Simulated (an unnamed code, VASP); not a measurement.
# MoCl6 in two plane-wave programs

Wanted: the spread between two codes on one cell, functional and k mesh. The cell is taken from a series of runs on this material, whose earlier steps may have relaxed, scaled, displaced or heated it; both programs get it as it stands.

Calculated with the unnamed code; plane waves, with VASP 6.6.1 beside it; HSE06.

### Step 1. Set-up

Symmetry: P-31m, No. 162, trigonal system. Conventional cell: a = 6.173 Å, b = 6.173 Å, c = 7.266 Å, α = 90.00°, β = 90.00°, γ = 120.00°. Mo has 6 Cl at 2.29 Å nearest. Cl has 1 Mo at 2.29 Å nearest. Farther neighbours and most contacts between anions are not listed.

### Step 2. The unnamed code: single point, HSE06

Unnamed-code runs on PAW files that the input asks for by source.

A single point takes one fixed geometry, so differences don't come from the geometry; what else differs is listed under the comparison.

File input.yaml:

```yaml
crystal:
  lattice:
    - [6.1734763146, 0.0, 0.0]
    - [-3.0867381573, 5.3463873181, 0.0]
    - [0.0, 0.0, 7.26591942]
  atoms:
    - { symbol: Mo, position: [0.0, 0.0, 0.5] }
    - { symbol: Cl, position: [0.30360714, 0.30360714, 0.3177528074] }
    - { symbol: Cl, position: [1.0, 0.69639286, 0.3177528074] }
    - { symbol: Cl, position: [0.69639286, 0.0, 0.3177528074] }
    - { symbol: Cl, position: [1.0, 0.30360714, 0.6822471926] }
    - { symbol: Cl, position: [0.30360714, 0.0, 0.6822471926] }
    - { symbol: Cl, position: [0.69639286, 0.69639286, 0.6822471926] }
kpoints:
  mp_grid: { grid: [2, 2, 2] }
hamiltonian:
  xc: hse06
  pseudopotentials: { kind: paw, source: dft }
scf:
  occupations: { method: fixed }
  n_extra_bands: 6
  lower_state_search: "off"
  convergence: { dr2_threshold: 1.0e-09 }
output:
  eigenvalues: true
```

The run is started by

```
$ dft run input.yaml --threads 4 --pin off --max-ram 18432MiB --backend cpu --events-out ev --progress --plain --runs-dir out
```

Numbers of over 12 decimals in the logs are rounded to 6 here.

What it wrote:

```text
scf.n_extra_bands = 6 over 28 filled bands (N_el = 56.0): the run solves 34 bands
Engine: dft, aarch64-unknown-linux-gnu
Pseudopotentials: kind: paw
Pseudopotential: Mo, paw, valence charge 14, recommended cutoff 500 eV (normal), Mo.paw
Pseudopotential: Cl, paw, valence charge 7, recommended cutoff 660 eV (normal), Cl.paw
Functional definition: HSE06
  parameter a = 0.25
  parameter omega = 0.11/bohr
  exchange = pbe_x - a*pbe_x_sr(omega) + a*exact_x_sr(omega)
  correlation = pbe_c
davidson cushion auto → on  (no smearing: the cushion is to keep the highest requested band from converging to the state above it; pin scf.eigensolver.cushion to override)
Crystal: 7 atoms, lattice volume = 239.817 Å³
Basis set: ecut = 660 eV, 9133 PW (Γ)
Bands: 34, of which v1, the nominal top of the filled ones, is band 28 counted from 1 (27 counted from 0)
Symmetry: 12 space group operations
Space group: P-31m (ITA 162), of the structure as read, at distance tolerance 6.2e-5 Å
k-points: 4 of 8
Non-local potential: Mo, projectors of the file, l = 0: 3, l = 1: 3, l = 2: 2, l = 3: 2
Non-local potential: Cl, projectors of the file, l = 0: 2, l = 1: 2, l = 2: 2, l = 3: 1
PAW form: soft (Blöchl's): semilocal exchange-correlation on the pseudo side does not see the compensation charge
PAW frozen core: Mo, regenerated for the run's functional, and the local potential with it (the file was generated under x = pbe(κ = 0.804, μ = 0.219515), c = pbe(β = 0.066725))
PAW frozen core: Cl, regenerated for the run's functional, and the local potential with it (the file was generated under x = pbe(κ = 0.804, μ = 0.219515), c = pbe(β = 0.066725))
PAW one-centre angular grid: Mo, 590 points (default); XC on 64 Gauss nodes
PAW one-centre angular grid: Cl, 194 points (default); XC on 64 Gauss nodes
Initial density: superposition of atomic densities (chi_scale 0.1, normalization cell, long waves kept (reshape's long-wave potential 0.11 eV rms))
Initial wavefunctions: pseudopotential atomic-orbital guess
Functional: x = pbe(κ = 0.804, μ = 0.219515), c = pbe(β = 0.066725), warm-up for x = pbe(κ = 0.804, μ = 0.219515) + 0.25 (exact − pbe) at short range (hse, ω = 0.207870 Å⁻¹), c = pbe(β = 0.066725); HSE06 as pw.x's `hse` composes it (authors' and Libxc's form: `xc: wpbeh`)
SCF iter   1: F=—  HF=-11438.848886 eV  |F-HF|=—  |Δ(HF+E_count)|=         —  Δρ=4.05e-2  dr2=2.92e0  ethr=1.00e-1  ⟨swp⟩=5.2  Hψ=393  notcnv=0
preconditioner: auto → none  [insulator: Δε(μ)=1.117 eV  Ē_g=8.395 eV  n_scr=40 (ndim 8)  ℏωp=16.6 eV  f_vac=0.243]
SCF iter   2: F=—  HF=-11438.772658 eV  |F-HF|=—  |Δ(HF+E_count)|=   7.62e-2  Δρ=3.17e-2  dr2=4.64e0  ethr=5.22e-3  ⟨swp⟩=4.5  Hψ=420  notcnv=0  defer=2
SCF iter   3: F=—  HF=-11438.748065 eV  |F-HF|=—  |Δ(HF+E_count)|=   2.46e-2  Δρ=3.03e-2  dr2=5.45e0  ethr=5.22e-3  ⟨swp⟩=4.2  Hψ=358  notcnv=0  defer=2
iter 4 solved again at ethr=2.01e-4 eV; its pass at ethr=5.22e-3 eV (dr2=1.12e-1 eV) is discarded
SCF iter   4: F=—  HF=-11438.140641 eV  |F-HF|=—  |Δ(HF+E_count)|=   6.07e-1  Δρ=8.35e-3  dr2=1.10e-1  ethr=2.01e-4  ⟨swp⟩=3.5  Hψ=627  notcnv=0  defer=1
SCF iter   5: F=—  HF=-11438.131149 eV  |F-HF|=—  |Δ(HF+E_count)|=   9.49e-3  Δρ=2.36e-3  dr2=1.96e-2  ethr=1.96e-4  ⟨swp⟩=2.8  Hψ=303  notcnv=0
SCF iter   6: F=—  HF=-11438.129353 eV  |F-HF|=—  |Δ(HF+E_count)|=   1.80e-3  Δρ=6.75e-4  dr2=1.75e-3  ethr=3.50e-5  ⟨swp⟩=3.8  Hψ=325  notcnv=0  defer=1
SCF iter   7: F=—  HF=-11438.129264 eV  |F-HF|=—  |Δ(HF+E_count)|=   8.90e-5  Δρ=2.05e-4  dr2=2.32e-4  ethr=3.12e-6  ⟨swp⟩=4.2  Hψ=379  notcnv=0  defer=1
SCF iter   8: F=-11438.129221 eV  HF=-11438.129250 eV  |F-HF|=2.91e-5  |Δ(HF+E_count)|=   1.44e-5  Δρ=7.41e-5  dr2=3.11e-5  ethr=4.15e-7  ⟨swp⟩=4.2  Hψ=343  notcnv=0  defer=1
SCF 1 stopped early in 8 iterations: F = -11438.129221 eV  dr2 = 3.11e-5
  greatest PAW one-centre occupation: 0.985 electrons in one spin orbital (limit 2), on the Mo atom at site 0 (counted from 0), in its partial waves of l = 0
Initial density: handed on by an earlier stage of this run
Initial wavefunctions: those handed on with the density
Functional: x = pbe(κ = 0.804, μ = 0.219515) + 0.25 (exact − pbe) at short range (hse, ω = 0.207870 Å⁻¹), c = pbe(β = 0.066725); HSE06 as pw.x's `hse` composes it (authors' and Libxc's form: `xc: wpbeh`)
Exchange kernel: α = 0.2500, screened, ω = 0.2079 Å⁻¹, Wigner–Seitz truncation, v(0) = 988.6431 eV·Å³, q-mesh 2×2×2, nearest image of the exchange supercell L = 12.35 Å, pair-density grid 32×32×40, without the augmentation charges, whose exchange is taken in its separable form by FFT convolution over the k-point mesh (sized by the pseudopotential files, 45×45×64 at the most), smooth part of the exact exchange by density-matrix convolution
Frozen-core exchange: fock
SCF iter   1: F=—  HF=-11443.509412 eV  |F-HF|=—  |Δ(HF+E_count)|=         —  Δρ=1.40e-2  dr2=1.29e0  ethr=5.55e-7  ⟨swp⟩=8.2  Hψ=817  notcnv=0
preconditioner: auto → none  [insulator: Δε(μ)=2.589 eV  Ē_g=10.009 eV  n_scr=40 (ndim 8)  ℏωp=16.6 eV  f_vac=0.264]
[...]
SCF iter   6: F=—  HF=-11443.324924 eV  |F-HF|=—  |Δ(HF+E_count)|=   6.53e-4  Δρ=2.51e-4  dr2=2.70e-4  ethr=2.38e-8  ⟨swp⟩=4.5  Hψ=505  notcnv=0
SCF iter   7: F=-11443.324872 eV  HF=-11443.324879 eV  |F-HF|=6.55e-6  |Δ(HF+E_count)|=   4.48e-5  Δρ=3.59e-5  dr2=1.26e-5  ethr=2.38e-8  ⟨swp⟩=4.0  Hψ=437  notcnv=0
SCF 2 stopped early in 7 iterations: F = -11443.324872 eV  dr2 = 1.26e-5
  greatest PAW one-centre occupation: 0.984 electrons in one spin orbital (limit 2), on the Mo atom at site 0 (counted from 0), in its partial waves of l = 0
hybrid outer 1: dexx = +2.262e-2 eV, tail = 3.56e-5 eV
Exchange kernel: α = 0.2500, screened, ω = 0.2079 Å⁻¹, Wigner–Seitz truncation, v(0) = 988.6431 eV·Å³, q-mesh 2×2×2, nearest image of the exchange supercell L = 12.35 Å, pair-density grid 32×32×40, without the augmentation charges, whose exchange is taken in its separable form by FFT convolution over the k-point mesh (sized by the pseudopotential files, 45×45×64 at the most), smooth part of the exact exchange by density-matrix convolution
Frozen-core exchange: fock
SCF iter   1: F=—  HF=-11443.324612 eV  |F-HF|=—  |Δ(HF+E_count)|=         —  Δρ=3.51e-5  dr2=1.14e-6  ethr=3.18e-7  ⟨swp⟩=2.0  Hψ=300  notcnv=0
preconditioner: auto → none  [insulator: Δε(μ)=2.117 eV  Ē_g=9.699 eV  n_scr=40 (ndim 8)  ℏωp=16.6 eV  f_vac=0.267]
SCF iter   2: F=—  HF=-11443.324613 eV  |F-HF|=—  |Δ(HF+E_count)|=   1.25e-6  Δρ=1.77e-5  dr2=1.03e-6  ethr=1.57e-9  ⟨swp⟩=4.2  Hψ=483  notcnv=0
SCF iter   3: F=—  HF=-11443.324613 eV  |F-HF|=—  |Δ(HF+E_count)|=   1.40e-7  Δρ=6.74e-6  dr2=1.81e-7  ethr=1.57e-9  ⟨swp⟩=2.0  Hψ=300  notcnv=0
iter 4 solved again at ethr=3.92e-12 eV; its pass at ethr=3.02e-10 eV (dr2=2.19e-9 eV) is discarded
SCF iter   4: F=—  HF=-11443.324613 eV  |F-HF|=—  |Δ(HF+E_count)|=   2.26e-8  Δρ=8.98e-7  dr2=9.07e-9  ethr=3.92e-12  ⟨swp⟩=4.2  Hψ=716  notcnv=0
SCF iter   5: F=—  HF=-11443.324613 eV  |F-HF|=—  |Δ(HF+E_count)|=   5.28e-8  Δρ=1.58e-6  dr2=5.53e-9  ethr=3.92e-12  ⟨swp⟩=5.2  Hψ=522  notcnv=0  defer=1
SCF iter   6: F=—  HF=-11443.324613 eV  |F-HF|=—  |Δ(HF+E_count)|=  9.50e-10  Δρ=5.30e-7  dr2=2.05e-9  ethr=3.92e-12  ⟨swp⟩=3.2  Hψ=368  notcnv=0
SCF iter   7: F=-11443.324613 eV  HF=-11443.324613 eV  |F-HF|=3.64e-12  |Δ(HF+E_count)|=  2.95e-10  Δρ=3.99e-8  dr2=3.43e-10  ethr=3.27e-12  ⟨swp⟩=3.0  Hψ=320  notcnv=0
SCF 3 converged in 7 iterations: F = -11443.324613 eV  dr2 = 3.43e-10
hybrid outer 2: dexx = +1.456e-6 eV, tail = 3.05e-9 eV, Δε = 1.23e-3 eV (about 1.33e-5 eV left of the loop's levels)
hybrid SCF converged: 2 outer / 14 inner (+8 warm-up), last move |dexx| = 1.46e-6 eV, tail = 3.05e-9 eV
Stability not checked: this state was not tested for a lower state beside it, because the functional holds exact exchange (a hybrid, or Hartree-Fock), whose exchange loop this test does not read (fock_operator; see scf.lower_state_search)
Free energy (F): -11443.324613 eV
Frozen-core exchange: fock
Harris-Foulkes:  -11443.324613 eV  (|F-HF|=3.64e-12)
Internal energy: -11443.324613 eV  (E = F + TS)
E sigma→0 (E₀):  -11443.324613 eV
Fermi energy:    -1.253827 eV
--- Per-component energies (eV) ---
  E_band       = -678.619856
  E_kinetic    = 1496.890505
  E_local      = -5432.486581  (includes V_loc(G=0)·N_el)
  E_nonlocal   = 547.613223
  E_hartree    = 1924.475660
  E_xc         = -852.891577
  E_vxc        = -811.022437  (∫ρ·V_xc dr)
  E_exx        = -131.151042  (= α·E_x^exact, valence–valence)
  E_paw        = -6984.878339  (= ΣΔE_a)
  E_vpaw       = -66.263917  (= ΣTr[D̂ρ^β])
  E_aug_tail   = 0.000084  (compensation charges beyond the density's cutoff)
  E_ewald      = -2009.783761
  E_core_change = -1.112785  (= ΣΔE_core)
  E_smearing   = -0.000000  (= −TS)
  E_closure    = 0.000000  (closes the sum)
  Σ components = -11443.324613   (vs F -11443.324613, Δ=0.00e0)
--- Band table (eV) ---
  k-point 0: bands = [... 24 lower, -1.4061, -1.4061, -1.3517, -1.3517, 0.8779, 1.1912, 1.1912, 4.3817, ... 2 higher]
  k-point 1: bands = [... 24 lower, -1.4060, -1.4060, -1.3540, -1.3540, 0.9573, 1.1705, 1.1705, 4.4454, ... 2 higher]
  k-point 2: bands = [... 24 lower, -1.6088, -1.4981, -1.4223, -1.2538, 0.8684, 1.2175, 1.3220, 4.3176, ... 2 higher]
  k-point 3: bands = [... 24 lower, -1.6376, -1.4961, -1.4367, -1.2661, 0.8636, 1.2658, 1.2930, 4.2633, ... 2 higher]
```

Wall time 25 s (4 threads of Arm Neoverse V1, shared host); peak memory 4 GiB.

In the SCF lines HF is the Harris–Foulkes energy and dr2 the Hartree energy of the density residual, in eV; the loop may stop once dr2 is under the threshold and the program's other checks hold. Hψ counts applications of the Hamiltonian.

### Step 3. VASP: single point, HSE06

The same cell, functional and mesh now go to VASP, with its own data sets.

Lines of VASP's logs that name or quote its potential files are left out.

The run reads the wave functions of an earlier VASP run, which isn't shown here.

File INCAR:

```
SYSTEM = MoCl6
PREC = Accurate
ENCUT = 400
EDIFF = 1E-06
NELM = 100
ISMEAR = 0
SIGMA = 0.01
LREAL = .FALSE.
ALGO = Normal
LHFCALC = .TRUE.
AEXX = 0.25
GGA = PE
HFSCREEN = 0.208
LASPH = .TRUE.
NBANDS = 35
PRECFOCK = Fast
LORBIT = 11
LWAVE = .FALSE.
LCHARG = .FALSE.
ISIF = 2
```

File POSCAR:

```
MoCl6
1.0
    6.1734763146      0.0000000000      0.0000000000
   -3.0867381573      5.3463873181      0.0000000000
    0.0000000000      0.0000000000      7.2659194200
Mo Cl
1 6
Direct
    0.0000000000      0.0000000000      0.5000000000
    0.3036071400      0.3036071400      0.3177528074
    0.0000000000      0.6963928600      0.3177528074
    0.6963928600      0.0000000000      0.3177528074
    0.0000000000      0.3036071400      0.6822471926
    0.3036071400      0.0000000000      0.6822471926
    0.6963928600      0.6963928600      0.6822471926
```

File KPOINTS:

```
Automatic mesh
0
Gamma
2 2 2
0 0 0
```

The projector-augmented-wave data sets are Mo_sv and Cl (PBE family, release 64).

The run is started by

```
$ export OMP_NUM_THREADS=4
$ mpirun -np 1 vasp_std
```

What it wrote:

```text
[banner, memory and clock lines left out]
running    1 mpi-ranks, on    1 nodes
 distrk:  each k-point on    1 cores,    1 groups
 distr:  one band on    1 cores,    1 groups
 Offloading initialized ...    1 GPUs detected
 POSCAR found type information on POSCAR MoCl
 POSCAR found :  2 types and       7 ions
 LDA part: xc-table for (Slater+PW92), standard interpolation
 found WAVECAR, reading the header
 POSCAR, INCAR and KPOINTS ok, starting setup
 FFT: planning ... GRIDC
 FFT: planning ... GRID_SOFT
 FFT: planning ... GRID
 reading WAVECAR
 the WAVECAR file was read successfully
 initial charge from wavefunction
 entering main loop
       N       E                     dE             d eps       ncg     rms          rms(c)
DAV:   1    -0.337912554058E+02   -0.33791E+02   -0.80691E-01   280   0.605E+00    0.395E+00
DAV:   2    -0.336012893097E+02    0.18997E+00   -0.53135E-01   280   0.591E+00    0.186E+00
DAV:   3    -0.336145018436E+02   -0.13213E-01   -0.32501E-02   280   0.158E+00    0.605E-01
DAV:   4    -0.336172628600E+02   -0.27610E-02   -0.16494E-02   283   0.779E-01    0.364E-01
DAV:   5    -0.336154722734E+02    0.17906E-02   -0.52470E-03   280   0.605E-01    0.209E-01
DAV:   6    -0.336158214613E+02   -0.34919E-03   -0.36705E-04   295   0.134E-01    0.130E-01
DAV:   7    -0.336157893503E+02    0.32111E-04   -0.19428E-04   286   0.110E-01    0.470E-02
DAV:   8    -0.336157720704E+02    0.17280E-04   -0.39370E-05   289   0.547E-02    0.400E-02
DAV:   9    -0.336157750932E+02   -0.30228E-05   -0.55263E-06   327   0.145E-02    0.245E-02
DAV:  10    -0.336157736278E+02    0.14654E-05   -0.32206E-06   292   0.140E-02    0.983E-03
DAV:  11    -0.336157733574E+02    0.27046E-06   -0.40325E-07   164   0.540E-03
   1 F= -.33615773E+02 E0= -.33615773E+02  d E =0.000000E+00
```

OUTCAR, selected parts (step 3):

```text
ion  position               nearest neighbor table
   1  0.000  0.000  0.500-   2 2.29   3 2.29   5 2.29   7 2.29   6 2.29   4 2.29
   2  0.304  0.304  0.318-   1 2.29
   3  0.000  0.696  0.318-   1 2.29
   4  0.696  0.000  0.318-   1 2.29
   5  0.000  0.304  0.682-   1 2.29
   6  0.304  0.000  0.682-   1 2.29
   7  0.696  0.696  0.682-   1 2.29

  LATTYP: Found a hexagonal cell.
 ALAT       =     6.1734763146
 C/A-ratio  =     1.1769575276

 Subroutine GETGRP returns: Found 12 space group operations
 (whereof 12 operations were pure point group operations)

The static configuration has the point symmetry D_3d.

 Found      4 irreducible k-points:

   k-points           NKPTS =      4   k-points in BZ     NKDIM =      8   number of bands    NBANDS=     35

   dimension x,y,z NGX =    40 NGY =   40 NGZ =   48
   dimension x,y,z NGXF=    80 NGYF=   80 NGZF=   96

   ENCUT  =  400.0 eV  29.40 Ry    5.42 a.u.  10.07 10.07 11.85*2*pi/ulx,y,z

   NELECT =      56.0000    total number of electrons

 k-points in reciprocal lattice and weights: Automatic mesh
   0.00000000  0.00000000  0.00000000       0.125
   0.50000000  0.00000000  0.00000000       0.375
   0.00000000  0.00000000  0.50000000       0.125
   0.50000000  0.00000000  0.50000000       0.375

  exchange ACFDT corr.  =         0.00000000  see jH, gK, PRB 81, 115126

 average (electrostatic) potential at core
       1 -80.0564       2 -91.8047       3 -91.8047       4 -91.8047       5 -91.8047
       6 -91.8047       7 -91.8047

 E-fermi :  -2.3505

 k-point     1 :       0.0000    0.0000    0.0000
  band No.  band energies     occupation
    ...
     24      -3.1993      2.00000
     25      -2.7465      2.00000
     26      -2.7465      2.00000
     27      -2.6853      2.00000
     28      -2.6853      2.00000
     29      -0.4559      0.00000
     30      -0.1430      0.00000
     31      -0.1430      0.00000
     32       3.0591      0.00000
     33       3.0591      0.00000
    ...

 k-point     2 :       0.5000    0.0000    0.0000
  band No.  band energies     occupation
    ...
     24      -3.2364      2.00000
     25      -2.9430      2.00000
     26      -2.8383      2.00000
     27      -2.7624      2.00000
     28      -2.5943      2.00000
     29      -0.4653      0.00000
     30      -0.1176      0.00000
     31      -0.0130      0.00000
     32       2.9950      0.00000
     33       3.0782      0.00000
    ...

 k-point     3 :       0.0000    0.0000    0.5000
  band No.  band energies     occupation
    ...
     24      -3.2599      2.00000
     25      -2.7463      2.00000
     26      -2.7463      2.00000
     27      -2.6876      2.00000
     28      -2.6876      2.00000
     29      -0.3766      0.00000
     30      -0.1636      0.00000
     31      -0.1636      0.00000
     32       3.1232      0.00000
     33       3.1232      0.00000
    ...

  Total       -0.7606723     -0.7606723     -1.5017154      0.0000000      0.0000000      0.0000000
  in kB       -5.0819148     -5.0819148    -10.0326910      0.0000000      0.0000000      0.0000000
  external PRESSURE =      -6.7321735 kB  Pullay stress =       0.0000000 kB

  energy-cutoff  :      400.00
  volume of cell :      239.82
      direct lattice vectors                 reciprocal lattice vectors
     6.173476315  0.000000000  0.000000000     0.161983289  0.093521096 -0.000000000
    -3.086738157  5.346387318  0.000000000     0.000000000  0.187042191  0.000000000
     0.000000000  0.000000000  7.265919420     0.000000000 -0.000000000  0.137628832

 POSITION                                       TOTAL-FORCE (eV/Angst)
 -----------------------------------------------------------------------------------
      0.00000      0.00000      3.63296         0.000000      0.000000      0.000000
      0.93716      1.62320      2.30877        -0.176422     -0.305571      0.161919
     -2.14958      3.72319      2.30877        -0.176422      0.305571      0.161919
      4.29916      0.00000      2.30877         0.352843      0.000000      0.161919
     -0.93716      1.62320      4.95715         0.176422     -0.305571     -0.161919
      1.87431      0.00000      4.95715        -0.352843      0.000000     -0.161919
      2.14958      3.72319      4.95715         0.176422      0.305571     -0.161919
 -----------------------------------------------------------------------------------
    total drift:                               -0.000000      0.000000      0.000001

  FREE ENERGIE OF THE ION-ELECTRON SYSTEM (eV)
  ---------------------------------------------------
  free  energy   TOTEN  =       -33.6157733574 eV

  energy  without entropy=      -33.6157733574  energy(sigma->0) =      -33.61577336

 total charge
# of ion       s       p       d       tot
------------------------------------------
    1        2.356   6.298   3.311  11.964
    2        1.607   3.496   0.000   5.103
    3        1.607   3.496   0.000   5.103
    4        1.607   3.496   0.000   5.103
    5        1.607   3.496   0.000   5.103
    6        1.607   3.496   0.000   5.103
    7        1.607   3.496   0.000   5.103
--------------------------------------------------
tot         11.997  27.275   3.311  42.582

[... 1 further part left out ...]
```

The run ends at a pressure of -0.67 GPa, with forces up to 0.39 eV/Å.

### Step 4. Side by side

Known differences besides the potentials themselves: exact exchange at q = 0 is treated differently, which shows on coarse meshes; VASP keeps PBE cores, the unnamed code makes them for the functional; fixed occupations in the unnamed code, narrow Gaussian smearing in VASP; the cutoff is 660 eV in the unnamed code and 400 eV in VASP; VASP takes a coarser grid for exact exchange (PRECFOCK = Fast). Total energies have different zeros and are not compared.

Both answers:

```csv
quantity,unnamed code,VASP,difference
gap on the k mesh (eV),2.117,2.124,-0.007
```

A gap on the mesh is an upper bound, since the band edges may lie between its points.

### Step 5. Summary of results

* difference in gap on the k mesh (single point, HSE06): -0.0067 eV

In words: The difference in gap on the k mesh is -0.0067 eV (single point, HSE06), within the 0.08 eV picked in this series as the mark of a large difference. Such differences can come from data sets, numerical settings and the points named under the comparisons, not from the functional's error against experiment.

[Lines on the potential files, build, host, timing and source positions are cut from VASP's logs without a mark.]

[Logs are printed without paths, hosts, clocks, repeated set-up lines and the standing remarks that a program may print on its own settings, such as how far it seeks lower states.]

[Hosts, paths, dates, database ids (printed as entryN), source tags and the programs' standing remarks are cut or masked in the printed files.]

[VASP runs that did not converge can be left out without a line of their own.]
